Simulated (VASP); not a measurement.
# PbAu3 (Fm-3m) in VASP: a series of runs

PbAu3 is run at these levels: PBEsol; tasks: single point, relaxation of cell and atoms.

All numbers are computed with VASP 6.6.1; they aren't measurements. Logs are shortened: lines on timing, memory, paths and dates and some standing lists are left out, and cuts for length are marked.

## Step 1: The cell of the first run

It takes space group Fm-3m (No. 225, cubic). The conventional cell has a = 6.801 Å, b = 6.801 Å, c = 6.801 Å, α = 90.00°, β = 90.00°, γ = 90.00°. Pb (site symmetry m-3m) has 14 Au at 2.94 to 3.40 Å within 3.9 Å. Within 3.9 Å of Au (site symmetry -43m) lie 10 Au at 2.94 to 3.40 Å and 4 Pb at 2.94 Å. Within 3.9 Å of Au (site symmetry m-3m) lie 8 Au at 2.94 Å and 6 Pb at 3.40 Å.

## Step 2: Single point, PBEsol

File INCAR:

```
PREC = Accurate
ENCUT = 500
EDIFF = 1E-6
ISMEAR = 1
SIGMA = 0.05
LREAL = False
LASPH = True
NELM = 120
ALGO = Normal
ISIF = 2
LWAVE = False
LCHARG = False
GGA = PS
NBANDS = 32
GGA_COMPAT = False
```

File KPOINTS:

```
regular mesh
0
Gamma
  5 5 5
```

File POSCAR:

```
PbAu3
1.0
    0.0000000000      3.4005002399      3.4005002399
    3.4005002399      0.0000000000      3.4005002399
    3.4005002399      3.4005002399      0.0000000000
Pb Au
1 3
Direct
    0.5000000000      0.5000000000      0.5000000000
    0.7500000000      0.7500000000      0.7500000000
    0.2500000000      0.2500000000      0.2500000000
    0.0000000000      0.0000000000      0.0000000000
```

Potentials or basis: VASP PAW PBE potentials, release 64 (Pb_d, Au).

Command:

```
$ cat potpaw_PBE.64/Pb_d/POTCAR potpaw_PBE.64/Au/POTCAR > POTCAR
$ mpirun -np 1 vasp_std > vasp.out
```

OUTCAR:

```text
PREC = Accurate
   ENCUT = 500
   EDIFF = 1E-6
   ISMEAR = 1
   LREAL = False
   LASPH = True
   NELM = 120
   ISIF = 2
   GGA = PS

 ion  position               nearest neighbor table
   1  0.500  0.500  0.500-   2 2.94   3 2.94   3 2.94   3 2.94   3 2.94   2 2.94   2 2.94   2 2.94
                             4 3.40   4 3.40   4 3.40   4 3.40   4 3.40   4 3.40
   2  0.750  0.750  0.750-   1 2.94   4 2.94   1 2.94   1 2.94   1 2.94   4 2.94   4 2.94   4 2.94
                             3 3.40   3 3.40   3 3.40   3 3.40   3 3.40   3 3.40
   3  0.250  0.250  0.250-   1 2.94   4 2.94   4 2.94   4 2.94   4 2.94   1 2.94   1 2.94   1 2.94
                             2 3.40   2 3.40   2 3.40   2 3.40   2 3.40   2 3.40
   4  0.000  0.000  0.000-   2 2.94   3 2.94   2 2.94   2 2.94   2 2.94   3 2.94   3 2.94   3 2.94
                             1 3.40   1 3.40   1 3.40   1 3.40   1 3.40   1 3.40

  LATTYP: Found a face centered cubic cell.
 ALAT       =     6.8010004798

  Lattice vectors:

 A1 = (   0.0000000000,   3.4005002399,   3.4005002399)
 A2 = (   3.4005002399,   0.0000000000,   3.4005002399)
 A3 = (   3.4005002399,   3.4005002399,   0.0000000000)

Analysis of symmetry for initial positions (statically):
=====================================================================
 Subroutine PRICEL returns:
 Original cell was already a primitive cell.

 Routine SETGRP: Setting up the symmetry group for a
 face centered cubic supercell.

 Subroutine GETGRP returns: Found 48 space group operations
 (whereof 48 operations were pure point group operations)
 out of a pool of 48 trial point group operations.

The static configuration has the point symmetry O_h .

Analysis of symmetry for dynamics (positions and initial velocities):
=====================================================================
 Subroutine PRICEL returns:
 Original cell was already a primitive cell.

 Routine SETGRP: Setting up the symmetry group for a
 face centered cubic supercell.

 Subroutine GETGRP returns: Found 48 space group operations
 (whereof 48 operations were pure point group operations)
 out of a pool of 48 trial point group operations.

The dynamic configuration has the point symmetry O_h .

 Subroutine INISYM returns: Found 48 space group operations
 (whereof 48 operations are pure point group operations),
 and found     1 'primitive' translations

----------------------------------------------------------------------------------------

                                     Primitive cell

  volume of cell :      78.6427

  direct lattice vectors                    reciprocal lattice vectors
     0.000000000  3.400500240  3.400500240    -0.147037190  0.147037190  0.147037190
     3.400500240  0.000000000  3.400500240     0.147037190 -0.147037190  0.147037190
     3.400500240  3.400500240  0.000000000     0.147037190  0.147037190 -0.147037190

  length of vectors
     4.809033558  4.809033558  4.809033558     0.254675884  0.254675884  0.254675884

  position of ions in fractional coordinates (direct lattice)
     0.500000000  0.500000000  0.500000000
     0.750000000  0.750000000  0.750000000
     0.250000000  0.250000000  0.250000000
     0.000000000  0.000000000  0.000000000

  ion indices of the primitive-cell ions
   primitive index   ion index
                 1           1
                 2           2
                 3           3
                 4           4

----------------------------------------------------------------------------------------

 KPOINTS: regular mesh

Automatic generation of k-mesh.
 Grid dimensions read from file:
 generate k-points for:    5    5    5

 Generating k-lattice:

  Cartesian coordinates                     Fractional coordinates (reciprocal lattice)
    -0.029407438  0.029407438  0.029407438     0.200000000  0.000000000  0.000000000
     0.029407438 -0.029407438  0.029407438     0.000000000  0.200000000  0.000000000
     0.029407438  0.029407438 -0.029407438     0.000000000  0.000000000  0.200000000

  Length of vectors
     0.050935177  0.050935177  0.050935177

  Shift w.r.t. Gamma in fractional coordinates (k-lattice)
     0.000000000  0.000000000  0.000000000

 Subroutine IBZKPT returns following result:
 ===========================================

 Found     10 irreducible k-points:

 Following reciprocal coordinates:
            Coordinates               Weight
  0.000000  0.000000  0.000000      1.000000
  0.200000  0.000000  0.000000      8.000000
  0.400000  0.000000  0.000000      8.000000
  0.200000  0.200000  0.000000      6.000000
  0.400000  0.200000  0.000000     24.000000
 -0.400000  0.200000  0.000000     24.000000
 -0.200000  0.200000  0.000000     12.000000
  0.400000  0.400000  0.000000      6.000000
 -0.400000  0.400000  0.000000     12.000000
 -0.400000  0.400000  0.200000     24.000000
   k-points           NKPTS =     10   k-points in BZ     NKDIM =     10   number of bands    NBANDS=     32
   number of dos      NEDOS =    301   number of ions     NIONS =      4
   total plane-waves  NPLWV =  46656
   dimension x,y,z NGX =    36 NGY =   36 NGZ =   36
   dimension x,y,z NGXF=    72 NGYF=   72 NGZF=   72
   ions per type =               1   3
   NGX,Y,Z   is equivalent  to a cutoff of  12.45, 12.45, 12.45 a.u.
   NGXF,Y,Z  is equivalent  to a cutoff of  24.89, 24.89, 24.89 a.u.
 SYSTEM =  unknown system
   PREC   = accura    normal or accurate (medium, high low for compatibility)
   ISTART =      0    job   : 0-new  1-cont  2-samecut
   ICHARG =      2    charge: 1-file 2-atom 10-const
   ISPIN  =      1    spin polarized calculation?
   LNONCOLLINEAR =      F non collinear calculations
   LSORBIT =      F    spin-orbit coupling
   LASPH  =      T    aspherical Exc in radial PAW
   ENCUT  =  500.0 eV  36.75 Ry    6.06 a.u.   8.77  8.77  8.77*2*pi/ulx,y,z
   NELM   =    120;   NELMIN=  2; NELMDL= -5     # of ELM steps
   EDIFF  = 0.1E-05   stopping-criterion for ELM
   LREAL  =      F    real-space projection
   EDIFFG = 0.1E-04   stopping-criterion for IOM
   NSW    =      0    number of steps for IOM
   IBRION =     -1    ionic relax: 0-MD 1-quasi-New 2-CG
   NFREE  =      0    steps in history (QN), initial steepest desc. (CG)
   ISIF   =      2    stress and relaxation
   ISYM   =      2    0-nonsym 1-usesym 2-fastsym
   POTIM  = 0.5000    time-step for ionic-motion
   TEBEG  =    0.0;   TEEND  =   0.0 temperature during run
   PSTRESS=    0.0 pullay stress
   NELECT =      47.0000    total number of electrons
   NUPDOWN=      -1.0000    fix difference up-down
   EMIN   =  10.00;   EMAX   =-10.00  energy-range for DOS
   EFERMI =   0.00;   METHOD = LEGACY
   ISMEAR =     1;   SIGMA  =   0.05  broadening in eV -4-tet -1-fermi 0-gaus
   EFERMI_NEDOS =   21; number of points for ismear=-14 and -15
   IALGO  =     38    algorithm
   IMIX   =      4    mixing-type and parameters
     AMIX     =   0.40;   BMIX     =  1.00
     AMIX_MAG =   1.60;   BMIX_MAG =  1.00
  volume/ion in A,a.u.               =      19.66       132.68
  Fermi-wavevector in a.u.,A,eV,Ry     =   1.378969  2.605874 25.872250  1.901557
  Thomas-Fermi vector in A             =   2.503982
   LORBIT       =      0    0 simple, 1 ext, 2 COOP (PROOUT), +10 PAW based schemes
   GGA     = PS    functional components
   LHFCALC =     F    Hartree Fock is set to
   AEXX    =    0.0000 exact exchange contribution
   IVDW    =     0    specifies the selected vdW correction
   LEPSILON=     F    determine dielectric tensor
   LRPA    =     F    only Hartree local field effects (RPA)
 non-spin polarized calculation
 Methfessel and Paxton  Order N= 1 SIGMA  =   0.05
  energy-cutoff  :      500.00
  volume of cell :       78.64
 maximum number of plane-waves:      2008
   NGX = 17   NGY = 17   NGZ = 17

 number of electron      47.0000010 magnetization

 Free energy of the ion-electron system (eV)
  ---------------------------------------------------
  ext. energy  EPLUGINS =         0.00000000
  ---------------------------------------------------
  free energy    TOTEN  =       -15.34466889 eV

  energy without entropy =      -15.34457978  energy(sigma->0) =      -15.34463919

 E-fermi :   9.2007     XC(G=0): -12.1958

 val. band max:        9.1709626773   @ k =   0.4000   0.2000   0.0000
 cond. band min:       9.2486203189   @ k =  -0.4000   0.4000   0.0000
 fundamental gap:      0.0776576415
 Fermi energy:         9.2007207310

 k-point     1 :       0.0000    0.0000    0.0000
  band No.  band energies     occupation
      1      -7.9404      2.00000
      2      -7.9404      2.00000
      3      -7.9404      2.00000
      4      -7.8913      2.00000
      5      -7.8913      2.00000
      6      -2.3825      2.00000
[... 24 lines left out ...]
     31      14.2470      0.00000
     32      14.2470      0.00000

 k-point     2 :       0.2000    0.0000    0.0000
  band No.  band energies     occupation
      1      -7.9450      2.00000
      2      -7.9387      2.00000
      3      -7.9387      2.00000
      4      -7.8875      2.00000
      5      -7.8875      2.00000
      6      -1.9912      2.00000
[... 24 lines left out ...]
     31      15.3958      0.00000
     32      16.5674      0.00000

 k-point     3 :       0.4000    0.0000    0.0000
  band No.  band energies     occupation
      1      -7.9524      2.00000
      2      -7.9361      2.00000
      3      -7.9361      2.00000
      4      -7.8811      2.00000
      5      -7.8811      2.00000
      6      -1.0949      2.00000
[... 24 lines left out ...]
     31      17.5807      0.00000
     32      18.7830      0.00000

 k-point     4 :       0.2000    0.2000    0.0000
  band No.  band energies     occupation
      1      -7.9502      2.00000
      2      -7.9362      2.00000
      3      -7.9362      2.00000
      4      -7.8900      2.00000
      5      -7.8845      2.00000
      6      -1.8667      2.00000
[... 164 lines left out ...]
     31      19.2201      0.00000
     32      19.2201      0.00000

 k-point     9 :      -0.4000    0.4000    0.0000
  band No.  band energies     occupation
      1      -7.9621      2.00000
      2      -7.9344      2.00000
      3      -7.9300      2.00000
      4      -7.8936      2.00000
      5      -7.8732      2.00000
      6      -0.6039      2.00000
[... 24 lines left out ...]
     31      18.5244      0.00000
     32      19.1277      0.00000

 k-point    10 :      -0.4000    0.4000    0.2000
  band No.  band energies     occupation
      1      -7.9539      2.00000
      2      -7.9421      2.00000
      3      -7.9301      2.00000
      4      -7.8900      2.00000
      5      -7.8753      2.00000
      6      -0.6863      2.00000
[... 24 lines left out ...]
     31      18.5045      0.00000
     32      19.0890      0.00000

------------------------ aborting loop because EDIFF is reached ----------------------------------------

  FORCE on cell =-STRESS in cart. coord.  units (eV):
  Direction    XX          YY          ZZ          XY          YZ          ZX
  --------------------------------------------------------------------------------------
  -------------------------------------------------------------------------------------
  Total       -0.0999604     -0.0999604     -0.0999604      0.0000000      0.0000000      0.0000000
  in kB       -2.0364803     -2.0364803     -2.0364803      0.0000000      0.0000000      0.0000000
  external PRESSURE =      -2.0364803 kB  Pullay stress =       0.0000000 kB

 VOLUME and BASIS-vectors are now :
 -----------------------------------------------------------------------------
  energy-cutoff  :      500.00
  volume of cell :       78.64
      direct lattice vectors                 reciprocal lattice vectors
     0.000000000  3.400500240  3.400500240    -0.147037190  0.147037190  0.147037190
     3.400500240  0.000000000  3.400500240     0.147037190 -0.147037190  0.147037190
     3.400500240  3.400500240  0.000000000     0.147037190  0.147037190 -0.147037190

 POSITION                                       TOTAL-FORCE (eV/Angst)
 -----------------------------------------------------------------------------------
      3.40050      3.40050      3.40050         0.000000     -0.000000     -0.000000
      5.10075      5.10075      5.10075        -0.000000     -0.000000     -0.000000
      1.70025      1.70025      1.70025         0.000000      0.000000      0.000000
      0.00000      0.00000      0.00000         0.000000     -0.000000     -0.000000
 -----------------------------------------------------------------------------------
    total drift:                                0.000000      0.000000      0.000000

  FREE ENERGIE OF THE ION-ELECTRON SYSTEM (eV)
  ---------------------------------------------------
  free  energy   TOTEN  =       -15.3446688923 eV

  energy  without entropy=      -15.3445797759  energy(sigma->0) =      -15.34463919
```

Wall time 15 s (1 thread of AMD EPYC 9R45 (Zen 5), shared host); peak memory 0.18 GiB.

What came out:

- Free energy: -15.3447 eV
- Pressure: -0.2 GPa
- Band gap on the k mesh: zero (an odd number of electrons rules out a gap without spin polarisation)

Caveat: the PAW data sets were made with another functional, which shifts forces and pressure a little; spin-orbit coupling is left out, which moves the levels of the heavy elements.

## Step 3: Relaxation of cell and atoms, PBEsol

This run uses another cell than the first one, of 21.11 Å³/atom.

File INCAR:

```
ALGO = Normal ; EDIFF = 1E-7
EDIFFG = -0.03 ; ENCUT = 500
GGA = PS ; GGA_COMPAT = F
IBRION = 2 ; ISIF = 3
ISMEAR = 1 ; LASPH = T
LCHARG = F ; LREAL = F
LWAVE = F ; NELM = 120
NELMIN = 4 ; NSW = 60
PREC = Accurate ; SIGMA = 0.05
```

File KPOINTS:

```
k-points
0
Gamma
  5 5 5
```

File POSCAR:

```
PbAu3
1.0
    0.0000000000      3.4819960000      3.4819960000
    3.4819960000      0.0000000000      3.4819960000
    3.4819960000      3.4819960000      0.0000000000
Pb Au
1 3
Direct
    0.5000000000      0.5000000000      0.5000000000
    0.7500000000      0.7500000000      0.7500000000
    0.2500000000      0.2500000000      0.2500000000
    0.0000000000      0.0000000000      0.0000000000
```

Potentials or basis: VASP PAW PBE potentials, release 64 (Pb_d, Au).

Command:

```
$ cat potpaw_PBE.64/Pb_d/POTCAR potpaw_PBE.64/Au/POTCAR > POTCAR
$ mpirun -np 1 vasp_std > vasp.out
```

OUTCAR:

```text
EDIFF = 1E-7
   EDIFFG = -0.03
   ENCUT = 500
   GGA = PS
   IBRION = 2
   ISIF = 3
   ISMEAR = 1
   LASPH = T
   LREAL = F
   NELM = 120
   NELMIN = 4
   NSW = 60
   PREC = Accurate

 ion  position               nearest neighbor table
   1  0.500  0.500  0.500-   3 3.02   3 3.02   3 3.02   2 3.02   3 3.02   2 3.02   2 3.02   2 3.02
                             4 3.48   4 3.48   4 3.48   4 3.48   4 3.48   4 3.48
   2  0.750  0.750  0.750-   1 3.02   1 3.02   1 3.02   1 3.02   4 3.02   4 3.02   4 3.02   4 3.02
                             3 3.48   3 3.48   3 3.48   3 3.48   3 3.48   3 3.48
   3  0.250  0.250  0.250-   4 3.02   4 3.02   4 3.02   1 3.02   4 3.02   1 3.02   1 3.02   1 3.02
                             2 3.48   2 3.48   2 3.48   2 3.48   2 3.48   2 3.48
   4  0.000  0.000  0.000-   2 3.02   2 3.02   2 3.02   2 3.02   3 3.02   3 3.02   3 3.02   3 3.02
                             1 3.48   1 3.48   1 3.48   1 3.48   1 3.48   1 3.48

  LATTYP: Found a face centered cubic cell.
 ALAT       =     6.9639920000

  Lattice vectors:

 A1 = (   0.0000000000,   3.4819960000,   3.4819960000)
 A2 = (   3.4819960000,   0.0000000000,   3.4819960000)
 A3 = (   3.4819960000,   3.4819960000,   0.0000000000)

Analysis of symmetry for initial positions (statically):
=====================================================================
 Subroutine PRICEL returns:
 Original cell was already a primitive cell.

 Routine SETGRP: Setting up the symmetry group for a
 face centered cubic supercell.

[... 149 lines left out ...]

 Free energy of the ion-electron system (eV)
  ---------------------------------------------------
  ext. energy  EPLUGINS =         0.00000000
  ---------------------------------------------------
  free energy    TOTEN  =       -15.24127822 eV

  energy without entropy =      -15.24004225  energy(sigma->0) =      -15.24086623

------------------------ aborting loop because EDIFF is reached ----------------------------------------

  FORCE on cell =-STRESS in cart. coord.  units (eV):
  Direction    XX          YY          ZZ          XY          YZ          ZX
  --------------------------------------------------------------------------------------
  -------------------------------------------------------------------------------------
  Total       -3.0356918     -3.0356918     -3.0356918      0.0000000      0.0000000     -0.0000000
  in kB      -57.6041088    -57.6041088    -57.6041088      0.0000000      0.0000000     -0.0000000
  external PRESSURE =     -57.6041088 kB  Pullay stress =       0.0000000 kB
[... 101 lines left out ...]
--------------------------------------- Ionic step        4  -------------------------------------------

 number of electron      47.0000010 magnetization

 Free energy of the ion-electron system (eV)
  ---------------------------------------------------
  ext. energy  EPLUGINS =         0.00000000
  ---------------------------------------------------
  free energy    TOTEN  =       -15.34890641 eV

  energy without entropy =      -15.34893797  energy(sigma->0) =      -15.34891693

 E-fermi :   9.2227     XC(G=0): -12.2040

 val. band max:        9.1922336725   @ k =   0.4000   0.2000   0.0000
 cond. band min:       9.2745398468   @ k =  -0.4000   0.4000   0.0000
 fundamental gap:      0.0823061743
 Fermi energy:         9.2227465699

 k-point     1 :       0.0000    0.0000    0.0000
  band No.  band energies     occupation
      1      -7.9206      2.00000
      2      -7.9206      2.00000
      3      -7.9206      2.00000
      4      -7.8713      2.00000
      5      -7.8713      2.00000
      6      -2.3735      2.00000
[... 330 lines left out ...]
  FREE ENERGIE OF THE ION-ELECTRON SYSTEM (eV)
  ---------------------------------------------------
  free  energy   TOTEN  =       -15.3489064133 eV

  energy  without entropy=      -15.3489379699  energy(sigma->0) =      -15.34891693

 reached required accuracy - stopping structural energy minimisation
```

It took 46 s on 1 thread of AMD EPYC 9R45 (Zen 5), shared host; peak memory 0.19 GiB.

Results:

```yaml
Free_energy: -15.3489 eV
Relaxed_volume: 19.63 Å³/atom
Relaxed_cell: a = 4.807 Å, b = 4.807 Å, c = 4.807 Å, α = 60.00°, β = 60.00°, γ = 60.00°
Space_group_after_relaxing_to_0.1_Å: Fm-3m (No. 225)
Energy_gained_by_relaxing: 26.9 meV/atom
Ionic_steps: 4
Pressure_after_relaxing: -0.1 GPa
Band_gap_on_the_k_mesh: zero (an odd number of electrons rules out a gap without spin polarisation)
```

Step by step:
| step | energy change (eV) | largest force (eV/Å) | pressure (GPa) | volume (Å³) |
| --- | --- | --- | --- | --- |
| 1 | 0.0000 | 0.0000 | -5.76 | 84.43 |
| 2 | -0.0636 | 0.0000 | 4.92 | 75.49 |
| 3 | -0.1073 | 0.0000 | -0.37 | 78.77 |
| 4 | -0.1076 | 0.0000 | -0.05 | 78.53 |

Final structure:
```yaml
crystal:
  lattice:
    - [0.00000, 3.39886, 3.39886]
    - [3.39886, 0.00000, 3.39886]
    - [3.39886, 3.39886, 0.00000]
  atoms:
    - { symbol: Pb, position: [0.50000, 0.50000, 0.50000] }
    - { symbol: Au, position: [0.75000, 0.75000, 0.75000] }
    - { symbol: Au, position: [0.25000, 0.25000, 0.25000] }
    - { symbol: Au, position: [0.00000, 0.00000, 0.00000] }
```

Levels at points of the mesh, in eV from the Fermi level:
```
           k point  band 21  band 22  band 23  band 24  band 25  band 26
(0.00, 0.00, 0.00)    -3.41    -2.66     1.09     2.42     2.42     2.42
```

Caveat: the PAW data sets were made with another functional, which shifts forces and pressure a little; spin-orbit coupling is left out, which moves the levels of the heavy elements.

The gap in the log of VASP goes by the Fermi energy; the results here count the filled bands.